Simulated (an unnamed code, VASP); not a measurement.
# Cross-check of FeP between VASP and the unnamed code, part 2 of 3

One calculation is typed for both programs; each brings its own data sets and cutoff. How far apart do they land?

VASP 6.6.1 and the unnamed code.

So far: The structure; VASP: single point, PBEsol.

## 3. The unnamed code: single point, PBEsol

Level of this step: the unnamed code beside VASP: Kohn-Sham DFT, plane waves, PBEsol (unnamed code).

The unnamed code runs on its default PAW (the set named soft_2) files.

The same cell, functional, mesh and smearing now go to the unnamed code, which takes its cutoff from its data sets.

File input.yaml:

```yaml
crystal:
  lattice:
    - [5.187, 0.0, 0.0]
    - [0.0, 3.093, 0.0]
    - [0.0, 0.0, 5.793]
  atoms:
    - { symbol: Fe, position: [0.495, 0.75, 0.3], spin: 3.0 }
    - { symbol: Fe, position: [0.505, 0.25, 0.7], spin: -3.0 }
    - { symbol: Fe, position: [0.005, 0.25, 0.8], spin: 3.0 }
    - { symbol: Fe, position: [0.995, 0.75, 0.2], spin: -3.0 }
    - { symbol: P, position: [0.31, 0.75, 0.93] }
    - { symbol: P, position: [0.69, 0.25, 0.07] }
    - { symbol: P, position: [0.19, 0.25, 0.43] }
    - { symbol: P, position: [0.81, 0.75, 0.57] }
hamiltonian:
  xc: pbesol
  pseudopotentials: { kind: paw }
magnetization:
  spin_polarized: true
kpoints:
  mp_grid: { grid: [6, 10, 6] }
scf:
  occupations: { method: methfessel_paxton, width: 0.15 }
  n_extra_bands: 14
output:
  forces: true
  stress: true
  eigenvalues: true
```

Launch:

```console
$ dft run input.yaml --threads 4 --pin off --max-ram 9216MiB --backend cpu --events-out ev --progress --plain --runs-dir out
```

Numbers of over 12 decimals in the logs are rounded to 6 here.

What it wrote:

```text
scf.n_extra_bands = 14 over 42 filled bands (N_el = 84.0): the run solves 56 bands
Engine: dft, aarch64-unknown-linux-gnu
Pseudopotentials: kind: paw
Pseudopotential: Fe, paw, valence charge 16, recommended cutoff 420 eV (normal), Fe.paw
Pseudopotential: P, paw, valence charge 5, recommended cutoff 420 eV (normal), P.paw
Functional definition: PBEsol
  exchange = pbesol_x
  correlation = pbesol_c
Crystal: 8 atoms, lattice volume = 92.939 Å³
Basis set: ecut = 420 eV, 1817 PW (Γ), exchange–correlation on 72×48×80 points (8 copies of the dense FFT grid, shifted against one another)
Bands: 56, of which v1, the nominal top of the filled ones, is band 42 counted from 1 (41 counted from 0)
Symmetry: 4 space group operations
Space group: Pmn21 (ITA 31), of the structure as read, at distance tolerance 4.5e-5 Å
Magnetic group: BNS 62.445 (UNI 543), of the structure as read, at distance tolerance 4.5e-5 Å
k-points: 96 of 360 (time reversal used)
Non-local potential: Fe, projectors of the file, l = 0: 3, l = 1: 2, l = 2: 3, l = 3: 1
Non-local potential: P, projectors of the file, l = 0: 2, l = 1: 2, l = 2: 2
PAW form: soft (Blöchl's): semilocal exchange-correlation on the pseudo side does not see the compensation charge
PAW frozen core: Fe, regenerated for the run's functional, and the local potential with it (the file was generated under x = pbe(κ = 0.804, μ = 0.219515), c = pbe(β = 0.066725))
PAW frozen core: P, regenerated for the run's functional, and the local potential with it (the file was generated under x = pbe(κ = 0.804, μ = 0.219515), c = pbe(β = 0.066725))
PAW one-centre angular grid: Fe, 590 points (default); XC on 64 Gauss nodes
PAW one-centre angular grid: P, 110 points (default); XC on 64 Gauss nodes
Initial density: superposition of atomic densities (chi_scale 0.1, normalization cell)
Starting moments: Σ|m| = 12 μB on 4 of 8 sites
Starting magnetic order: antiferromagnet; an inversion exchanges its spin sublattices: spin-degenerate at every k-point
Initial wavefunctions: pseudopotential atomic-orbital guess
Functional: x = pbesol(κ = 0.804, μ = 0.123457), c = pbesol(β = 0.046)
SCF iter   1: F=—  HF=-20760.122893 eV  |F-HF|=—  |Δ(HF+E_count)|=         —  Δρ=1.35e-1 (↑1.35e-1 ↓1.35e-1)  dr2=5.81e0  dr2_m=1.32e1  M=0.000 μB ∫|m|=5.395 μB  β_m=0.30  ethr=3.10e-3  ⟨swp⟩=6.5  Hψ=42455  notcnv=0  defer=15
Mixer restart at iter 1: flushing history
preconditioner: auto → Kerker (q_TF=auto, 2.683 Å⁻¹)  [metal: Δε(μ)=0.016 eV  Ē_g=7.993 eV  σ=0.150 eV  W_gap=0.06  n_scr=38 (ndim 8)  ℏωp=27.8 eV  f_vac=0.000  D(μ)=1.96/eV (n_scr^D=8)]
spin=Collinear: Kerker preconditioning applied to the charge; magnetization (m = ρ↑ − ρ↓) channel mixes plain (no charge-response kernel on spin).
SCF iter   2: F=—  HF=-20757.099999 eV  |F-HF|=—  |Δ(HF+E_count)|=    3.02e0  Δρ=9.07e-2 (↑9.07e-2 ↓9.07e-2)  dr2=8.91e-1  dr2_m=6.69e0  M=0.000 μB ∫|m|=5.273 μB  β_m=0.55  ethr=3.10e-3  ⟨swp⟩=2.4  Hψ=17766  notcnv=0  defer=912
SCF iter   3: F=—  HF=-20761.669387 eV  |F-HF|=—  |Δ(HF+E_count)|=    4.57e0  Δρ=5.18e-2 (↑5.18e-2 ↓5.18e-2)  dr2=6.29e-1  dr2_m=2.02e0  M=0.000 μB ∫|m|=3.993 μB  β_m=0.65  ethr=1.06e-3  ⟨swp⟩=3.0  Hψ=21512  notcnv=0  defer=912
SCF iter   4: F=—  HF=-20761.498542 eV  |F-HF|=—  |Δ(HF+E_count)|=   1.71e-1  Δρ=1.07e-2 (↑1.07e-2 ↓1.07e-2)  dr2=5.13e-1  dr2_m=1.43e-2  M=-0.000 μB ∫|m|=3.072 μB  β_m=0.75  ethr=7.49e-4  ⟨swp⟩=2.1  Hψ=19179  notcnv=0  defer=962
SCF iter   5: F=—  HF=-20761.370502 eV  |F-HF|=—  |Δ(HF+E_count)|=   1.28e-1  Δρ=1.05e-2 (↑1.05e-2 ↓1.05e-2)  dr2=2.94e-1  dr2_m=5.39e-3  M=0.000 μB ∫|m|=2.869 μB  β_m=0.87  ethr=6.11e-4  ⟨swp⟩=2.0  Hψ=16438  notcnv=0  defer=962
SCF iter   6: F=—  HF=-20761.461864 eV  |F-HF|=—  |Δ(HF+E_count)|=   9.14e-2  Δρ=4.53e-3 (↑4.53e-3 ↓4.52e-3)  dr2=6.11e-2  dr2_m=2.59e-4  M=-0.000 μB ∫|m|=2.984 μB  β_m=0.94  ethr=3.51e-4  ⟨swp⟩=2.0  Hψ=14543  notcnv=0  defer=996
SCF iter   7: F=—  HF=-20761.480670 eV  |F-HF|=—  |Δ(HF+E_count)|=   1.88e-2  Δρ=1.51e-3 (↑1.47e-3 ↓1.51e-3)  dr2=6.07e-3  dr2_m=2.99e-4  M=-0.000 μB ∫|m|=3.029 μB  β_m=0.97  ethr=7.27e-5  ⟨swp⟩=2.0  Hψ=14961  notcnv=0  defer=996
SCF iter   8: F=—  HF=-20761.481400 eV  |F-HF|=—  |Δ(HF+E_count)|=   7.31e-4  Δρ=5.24e-4 (↑5.24e-4 ↓1.98e-4)  dr2=2.71e-4  dr2_m=5.87e-5  M=-0.000 μB ∫|m|=3.024 μB  β_m=0.79  ethr=7.22e-6  ⟨swp⟩=2.2  Hψ=14288  notcnv=0  defer=996
SCF iter   9: F=—  HF=-20761.481399 eV  |F-HF|=—  |Δ(HF+E_count)|=   1.02e-6  Δρ=1.99e-4 (↑7.13e-5 ↓1.99e-4)  dr2=1.46e-5  dr2_m=1.42e-5  M=0.000 μB ∫|m|=3.022 μB  β_m=0.75  ethr=3.23e-7  ⟨swp⟩=2.1  Hψ=16009  notcnv=0  defer=996
SCF iter  10: F=—  HF=-20761.468504 eV  |F-HF|=—  |Δ(HF+E_count)|=         —  Δρ=5.92e-4 (↑5.57e-4 ↓5.92e-4)  dr2=1.65e-4  dr2_m=1.34e-4  M=0.000 μB ∫|m|=3.034 μB  β_m=0.75  ethr=1.74e-8  ⟨swp⟩=2.3  Hψ=17063  notcnv=0  defer=996
Mixer restart at iter 10: flushing history
iteration 10: the input's own smearing fills from here on; a Gaussian of 0.15 eV has filled iterations ahead of it
SCF iter  11: F=—  HF=-20761.468471 eV  |F-HF|=—  |Δ(HF+E_count)|=   3.32e-5  S|Δr|=    0.00e0  Δρ=4.45e-4 (↑4.45e-4 ↓1.44e-4)  dr2=1.68e-4  dr2_m=5.30e-5  M=-0.000 μB ∫|m|=3.041 μB  β_m=0.87  ethr=1.74e-8  ⟨swp⟩=2.0  Hψ=17913  notcnv=0  defer=996
SCF iter  12: F=—  HF=-20761.468793 eV  |F-HF|=—  |Δ(HF+E_count)|=   3.23e-4  S|Δr|=    0.00e0  Δρ=1.47e-3 (↑1.17e-3 ↓1.47e-3)  dr2=6.70e-3  dr2_m=2.79e-5  M=0.002 μB ∫|m|=3.046 μB  β_m=0.56  ethr=1.74e-8  ⟨swp⟩=3.0  Hψ=20703  notcnv=0  defer=996  recentre
SCF iter  13: F=—  HF=-20761.468497 eV  |F-HF|=—  |Δ(HF+E_count)|=   2.97e-4  S|Δr|=    0.00e0  Δρ=4.37e-4 (↑4.37e-4 ↓1.74e-4)  dr2=3.35e-4  dr2_m=1.84e-5  M=-0.000 μB ∫|m|=3.048 μB  β_m=0.53  ethr=1.74e-8  ⟨swp⟩=3.0  Hψ=20669  notcnv=0  defer=996
SCF iter  14: F=—  HF=-20761.468497 eV  |F-HF|=—  |Δ(HF+E_count)|=   6.59e-7  S|Δr|=    0.00e0  Δρ=2.17e-4 (↑1.77e-4 ↓2.17e-4)  dr2=9.17e-5  dr2_m=7.66e-6  M=0.000 μB ∫|m|=3.054 μB  β_m=0.44  ethr=1.74e-8  ⟨swp⟩=2.0  Hψ=17732  notcnv=0  defer=996
SCF iter  15: F=—  HF=-20761.468487 eV  |F-HF|=—  |Δ(HF+E_count)|=   1.03e-5  S|Δr|=    0.00e0  Δρ=6.05e-5 (↑5.94e-5 ↓6.05e-5)  dr2=8.55e-7  dr2_m=2.46e-6  M=0.000 μB ∫|m|=3.059 μB  β_m=0.72  ethr=1.74e-8  ⟨swp⟩=2.0  Hψ=16974  notcnv=0  defer=996
SCF iter  16: F=—  HF=-20761.468489 eV  |F-HF|=—  |Δ(HF+E_count)|=   1.48e-6  S|Δr|=    0.00e0  Δρ=1.43e-5 (↑1.14e-5 ↓1.43e-5)  dr2=1.26e-7  dr2_m=9.23e-8  M=0.000 μB ∫|m|=3.063 μB  β_m=0.81  ethr=1.02e-9  ⟨swp⟩=2.0  Hψ=17837  notcnv=0  defer=996
SCF iter  17: F=-20761.468489 eV  HF=-20761.468489 eV  |F-HF|=1.03e-9  |Δ(HF+E_count)|=   5.94e-8  S|Δr|=    0.00e0  Δρ=2.47e-6 (↑2.47e-6 ↓2.11e-6)  dr2=5.20e-9  dr2_m=1.59e-9  M=-0.000 μB ∫|m|=3.063 μB  ethr=1.19e-10  ⟨swp⟩=10.0  Hψ=40256  notcnv=0
SCF 1 converged in 17 iterations: F = -20761.468489 eV  dr2 = 5.20e-9
  greatest PAW one-centre occupation: 1.001 electrons in one spin orbital (limit 2), on the Fe atom at site 3 (counted from 0), in its partial waves of l = 1
this state was not tested for a lower state beside it, because cold or Methfessel-Paxton smearing, or corrected tetrahedra, fill the levels in a way that the test cannot read (fill_not_monotonic; see scf.lower_state_search)
SCF converged after 17 iterations
Magnetization: -0.0000 μB (42.0000 up, 42.0000 down)
Absolute magnetization: 3.0629 μB (∫|ρ↑−ρ↓|, with the PAW one-centre terms)
Spin contamination: 0.9334 ħ² per cell (⟨S²⟩ above its minimum at these occupations)
Per-site moments (μB) at R_I (Å): [(0.689662, 0.933024), (-0.689662, 0.933024), (0.689662, 0.933024), (-0.689662, 0.933024), (3.7425272722305935e-5, 0.933024), (-3.7376350926052244e-5, 0.933024), (3.7425272722413834e-5, 0.933024), (-3.7376350925902624e-5, 0.933024)]
Free energy (F): -20761.468489 eV
Harris-Foulkes:  -20761.468489 eV  (|F-HF|=1.03e-9)
Internal energy: -20761.477434 eV  (E = F + TS)
E sigma→0 (E₀):  -20761.470725 eV
Entropy (-TS):   0.008945 eV (1.118 meV/atom)
Fermi energy:    16.060220 eV
--- Per-component energies (eV) ---
  E_band       = -830.560325
  E_kinetic    = 1721.158468
  E_local      = -10562.562548  (includes V_loc(G=0)·N_el)
  E_nonlocal   = 994.780524
  E_hartree    = 4546.374347
  E_xc         = -726.436937
  E_vxc        = -867.157175  (∫ρ·V_xc dr)
  E_paw        = -7548.967917  (= ΣΔE_a)
  E_vpaw       = -1209.531871  (= ΣTr[D̂ρ^β])
  E_aug_tail   = 0.003460  (compensation charges beyond the density's cutoff)
  E_ewald      = -9186.728022
  E_core_change = 0.901191  (= ΣΔE_core)
  E_smearing   = 0.008945  (= −TS)
  E_closure    = -0.000000  (closes the sum)
  Σ components = -20761.468489   (vs F -20761.468489, Δ=0.00e0)
--- Forces (eV/Å), atoms counted from 1 ---
  atom   1  Fe     0.19574724     0.00000000    -0.21750511
  atom   2  Fe    -0.19574746     0.00000000     0.21750617
  atom   3  Fe    -0.19574724     0.00000000    -0.21750511
  atom   4  Fe     0.19574746     0.00000000     0.21750617
  atom   5  P     -0.16106067     0.00000000     0.14139705
  atom   6  P      0.16105804     0.00000000    -0.14139526
  atom   7  P      0.16106067     0.00000000     0.14139705
  atom   8  P     -0.16105804     0.00000000    -0.14139526
  max |Σ_I F_I| component: 5.67e-6 eV/Å
--- Stress (GPa, compression-positive) ---
      -12.693200       0.000000       0.000000
        0.000000     -11.958237       0.000000
        0.000000       0.000000     -13.130257
  P = ⅓ Tr σ = -12.5939 GPa (-125.939 kbar)
--- Band table (eV; the first three rows and the last of 192) ---
  k-point 0 ↑: bands = [... 38 lower, 15.1584, 15.4971, 15.5256, 15.9078, 15.9524, 16.6247, 17.7339, 17.8275, ... 10 higher]
  k-point 1 ↑: bands = [... 38 lower, 15.0766, 15.5175, 15.7218, 15.8495, 16.1817, 16.6901, 17.6706, 17.8885, ... 10 higher]
  k-point 2 ↑: bands = [... 38 lower, 15.1565, 15.5677, 15.6287, 15.7141, 16.8696, 16.8768, 17.4231, 18.1094, ... 10 higher]
  k-point 95 ↓: bands = [... 38 lower, 15.4569, 15.4569, 15.5660, 15.5660, 16.5421, 16.5421, 18.2049, 18.2049, ... 10 higher]
```

The job ended after 45 s (4 threads of Arm Neoverse V2, shared host; peak memory 0.98 GiB).

The run ends at a pressure of -12.59 GPa, with forces up to 0.29 eV/Å.

## 4. Comparison

Known differences besides the PAW data sets themselves: the data sets hold 84 valence electrons in the unnamed code (default PAW (the set named soft_2) files) and 52 in VASP; the cutoff is 420 eV in the unnamed code and 400 eV in VASP; the unnamed code makes its cores anew for this functional, VASP keeps those of its PBE data sets; VASP leaves aspherical gradient terms in its spheres out (LASPH is not set), the unnamed code keeps them; site moments are counted in spheres of each program's own size. Total energies have different zeros and are not compared.

The two programs side by side:

```tsv
quantity	unnamed code	VASP	difference
pressure (GPa)	-12.59	-12.33	-0.26
moment on Fe1 (μB)	0.69	0.71	-0.02
moment on Fe2 (μB)	-0.69	-0.71	+0.02
moment on Fe3 (μB)	0.69	0.71	-0.02
moment on Fe4 (μB)	-0.69	-0.71	+0.02
```

Forces (eV/Å; atoms numbered as in POSCAR):

```tsv
atom	unnamed code x, y, z	VASP x, y, z
Fe1	0.196, 0.000, -0.218	0.178, 0.000, -0.214
Fe2	-0.196, 0.000, 0.218	-0.178, 0.000, 0.214
Fe3	-0.196, 0.000, -0.218	-0.178, 0.000, -0.214
Fe4	0.196, 0.000, 0.218	0.178, 0.000, 0.214
P5	-0.161, 0.000, 0.141	-0.162, 0.000, 0.147
P6	0.161, 0.000, -0.141	0.162, 0.000, -0.147
P7	0.161, 0.000, 0.141	0.162, 0.000, 0.147
P8	-0.161, 0.000, -0.141	-0.162, 0.000, -0.147
```

The forces differ by 7.8 meV/Å r.m.s., which is 5.4 % of the r.m.s. force of 0.14 eV/Å (both taken over all components). The unnamed code's pressure holds a Pulay correction of 0.07 GPa; VASP's holds none.

## 5. VASP: single point, r2SCAN

A single point gives forces, pressure and levels at one fixed geometry, so differences don't come from the geometry; what else differs is listed under the comparison.

File INCAR:

```
SYSTEM = FeP
PREC = Accurate
ENCUT = 400
EDIFF = 1E-06
NELM = 150
ISMEAR = 1
SIGMA = 0.15
LREAL = .FALSE.
ALGO = Normal
METAGGA = R2SCAN
LASPH = .TRUE.
NBANDS = 38
ISPIN = 2
MAGMOM = 3 -3 3 -3 0 0 0 0
LMAXMIX = 4
LORBIT = 11
LWAVE = .FALSE.
LCHARG = .FALSE.
KPAR = 4
```

File POSCAR:

```
FeP
1.0
    5.1870000000      0.0000000000      0.0000000000
    0.0000000000      3.0930000000      0.0000000000
    0.0000000000      0.0000000000      5.7930000000
Fe P
4 4
Direct
    0.4950000000      0.7500000000      0.3000000000
    0.5050000000      0.2500000000      0.7000000000
    0.0050000000      0.2500000000      0.8000000000
    0.9950000000      0.7500000000      0.2000000000
    0.3100000000      0.7500000000      0.9300000000
    0.6900000000      0.2500000000      0.0700000000
    0.1900000000      0.2500000000      0.4300000000
    0.8100000000      0.7500000000      0.5700000000
```

File KPOINTS:

```
Automatic mesh
0
Gamma
6 10 6
0 0 0
```

The projector-augmented-wave data sets are Fe and P (PBE family, release 64).

Launch:

```console
$ mpirun -np 4 vasp_std
```

What it wrote:

```text
[banner, memory and clock lines left out]
running    4 mpi-ranks, on    1 nodes
[...]
[... a notice as in an earlier step ...]

 LDA part: xc-table for (None), standard interpolation
 POSCAR, INCAR and KPOINTS ok, starting setup
[...]
entering main loop
       N       E                     dE             d eps       ncg     rms          rms(c)
DAV:   1     0.344634540805E+03    0.34463E+03   -0.18854E+04 14592   0.130E+03
DAV:   2    -0.697929551177E+02   -0.41443E+03   -0.39429E+03 14592   0.346E+02
DAV:   3    -0.107826354052E+03   -0.38033E+02   -0.35903E+02 17142   0.120E+02
DAV:   4    -0.109956782530E+03   -0.21304E+01   -0.21036E+01 19766   0.279E+01
[...]
DAV:  14    -0.969248377995E+02   -0.44314E-05   -0.62360E-05 22818   0.752E-02    0.437E-02
DAV:  15    -0.969248453732E+02   -0.75737E-05   -0.25584E-05 20800   0.424E-02    0.194E-02
DAV:  16    -0.969248444286E+02    0.94461E-06   -0.74934E-06 18108   0.333E-02
   1 F= -.96924844E+02 E0= -.96925611E+02  d E =0.230030E-02  mag=    -0.0000
```

From OUTCAR (step 5):

```text
  Total       -2.1606992     -2.3867815     -3.4555662      0.0000000      0.0000000      0.0000000
  in kB      -37.2481920    -41.1456143    -59.5703432      0.0000000      0.0000000      0.0000000
  external PRESSURE =     -45.9880499 kB  Pullay stress =       0.0000000 kB

 POSITION                                       TOTAL-FORCE (eV/Angst)
 -----------------------------------------------------------------------------------
      2.56756      2.31975      1.73790         0.177954     -0.000000     -0.202691
      2.61944      0.77325      4.05510        -0.177954      0.000000      0.202691
      0.02594      0.77325      4.63440        -0.177954      0.000000     -0.202691
      5.16106      2.31975      1.15860         0.177954     -0.000000      0.202691
      1.60797      2.31975      5.38749        -0.225041     -0.000000      0.116279
      3.57903      0.77325      0.40551         0.225041     -0.000000     -0.116279
      0.98553      0.77325      2.49099         0.225041      0.000000      0.116279
      4.20147      2.31975      3.30201        -0.225041     -0.000000     -0.116279
 -----------------------------------------------------------------------------------
    total drift:                                0.000000     -0.000000     -0.000000

  FREE ENERGIE OF THE ION-ELECTRON SYSTEM (eV)
  ---------------------------------------------------
  free  energy   TOTEN  =       -96.9248444286 eV

  energy  without entropy=      -96.9271447237  energy(sigma->0) =      -96.92561119

 magnetization (x)
# of ion       s       p       d       tot
------------------------------------------
    1        0.021   0.022   1.304   1.347
    2       -0.021  -0.022  -1.304  -1.347
    3        0.021   0.022   1.304   1.347
    4       -0.021  -0.022  -1.304  -1.347
    5        0.004  -0.005   0.000  -0.001
    6       -0.004   0.005   0.000   0.001
    7        0.004  -0.005   0.000  -0.001
    8       -0.004   0.005   0.000   0.001
--------------------------------------------------
tot          0.000   0.000   0.000   0.000

[... 2 parts as in an earlier step ...]

[... 1 further part left out ...]
[key lines of the parts left out:]
E-fermi :   9.1148
```

The run ends at a pressure of -4.60 GPa, with forces up to 0.27 eV/Å.

## 6. The unnamed code: single point, r2SCAN

The same cell, functional, mesh and smearing now go to the unnamed code, which takes its cutoff from its data sets.

input.yaml, as its differences from that of step 3:

```diff
@@ -15,3 +15,3 @@
 hamiltonian:
-  xc: pbesol
+  xc: r2scan
   pseudopotentials: { kind: paw }
```

Launch:

```console
$ dft run input.yaml --threads 4 --pin off --max-ram 9216MiB --backend cpu --events-out ev --progress --plain --runs-dir out
```

What it wrote:

```text
[...]
Crystal: 8 atoms, lattice volume = 92.939 Å³
Basis set: ecut = 500 eV, 2349 PW (Γ), exchange–correlation on 160×96×180 points (64 copies of the dense FFT grid, shifted against one another)
Bands: 56, of which v1, the nominal top of the filled ones, is band 42 counted from 1 (41 counted from 0)
Symmetry: 4 space group operations
[...]
k-point 1 ↑: bands = [... 38 lower, 15.1897, 15.4997, 15.6485, 15.7750, 16.2682, 17.2979, 18.1161, 18.1710, ... 10 higher]
  k-point 2 ↑: bands = [... 38 lower, 15.2599, 15.5356, 15.6470, 15.6541, 16.9632, 17.4449, 17.8937, 18.3703, ... 10 higher]
  k-point 95 ↓: bands = [... 38 lower, 15.4759, 15.4759, 15.7659, 15.7659, 17.5065, 17.5065, 18.2634, 18.2634, ... 10 higher]
[key lines of the parts left out:]
SCF converged after 24 iterations
Magnetization: -0.0000 μB (42.0000 up, 42.0000 down)
Free energy (F): -20983.766820 eV
Fermi energy:    16.187498 eV
P = ⅓ Tr σ = -4.4156 GPa (-44.156 kbar)
```

Wall time 2 min (4 threads); peak memory 1.3 GiB; 8 min of CPU time.

The run ends at a pressure of -4.42 GPa, with forces up to 0.27 eV/Å.

## 7. Comparison

What differs besides the data sets and the points named for the pairs above, as far as they apply: VASP keeps PBE cores, the unnamed code makes them for the functional; the cutoff is 500 eV in the unnamed code and 400 eV in VASP. Total energies have different zeros and are not compared.

Compared:

```tsv
quantity	unnamed code	VASP	difference
pressure (GPa)	-4.42	-4.60	+0.18
moment on Fe1 (μB)	1.30	1.35	-0.04
moment on Fe2 (μB)	-1.30	-1.35	+0.04
moment on Fe3 (μB)	1.30	1.35	-0.04
moment on Fe4 (μB)	-1.30	-1.35	+0.04
```

Forces (eV/Å; atoms numbered as in POSCAR):

```tsv
atom	unnamed code x, y, z	VASP x, y, z
Fe1	0.183, 0.000, -0.195	0.178, 0.000, -0.203
Fe2	-0.183, 0.000, 0.195	-0.178, 0.000, 0.203
Fe3	-0.183, 0.000, -0.195	-0.178, 0.000, -0.203
Fe4	0.183, 0.000, 0.195	0.178, 0.000, 0.203
P5	-0.220, 0.000, 0.115	-0.225, 0.000, 0.116
P6	0.220, 0.000, -0.115	0.225, 0.000, -0.116
P7	0.220, 0.000, 0.115	0.225, 0.000, 0.116
P8	-0.220, 0.000, -0.115	-0.225, 0.000, -0.116
```

The forces differ by 4.2 meV/Å r.m.s., which is 2.8 % of the r.m.s. force of 0.15 eV/Å (both taken over all components). The unnamed code's pressure holds a Pulay correction of 0.12 GPa; VASP's holds none.

(Part 2 of 3 ends here.)

[Lines on the potential files, build, host, timing and source positions are cut from VASP's logs without a mark.]

[Logs are printed without paths, hosts, clocks, repeated set-up lines and the standing remarks that a program may print on its own settings, such as how far it seeks lower states.]

[Hosts, paths, dates, database ids (printed as entryN), source tags and the programs' standing remarks are cut or masked in the printed files.]
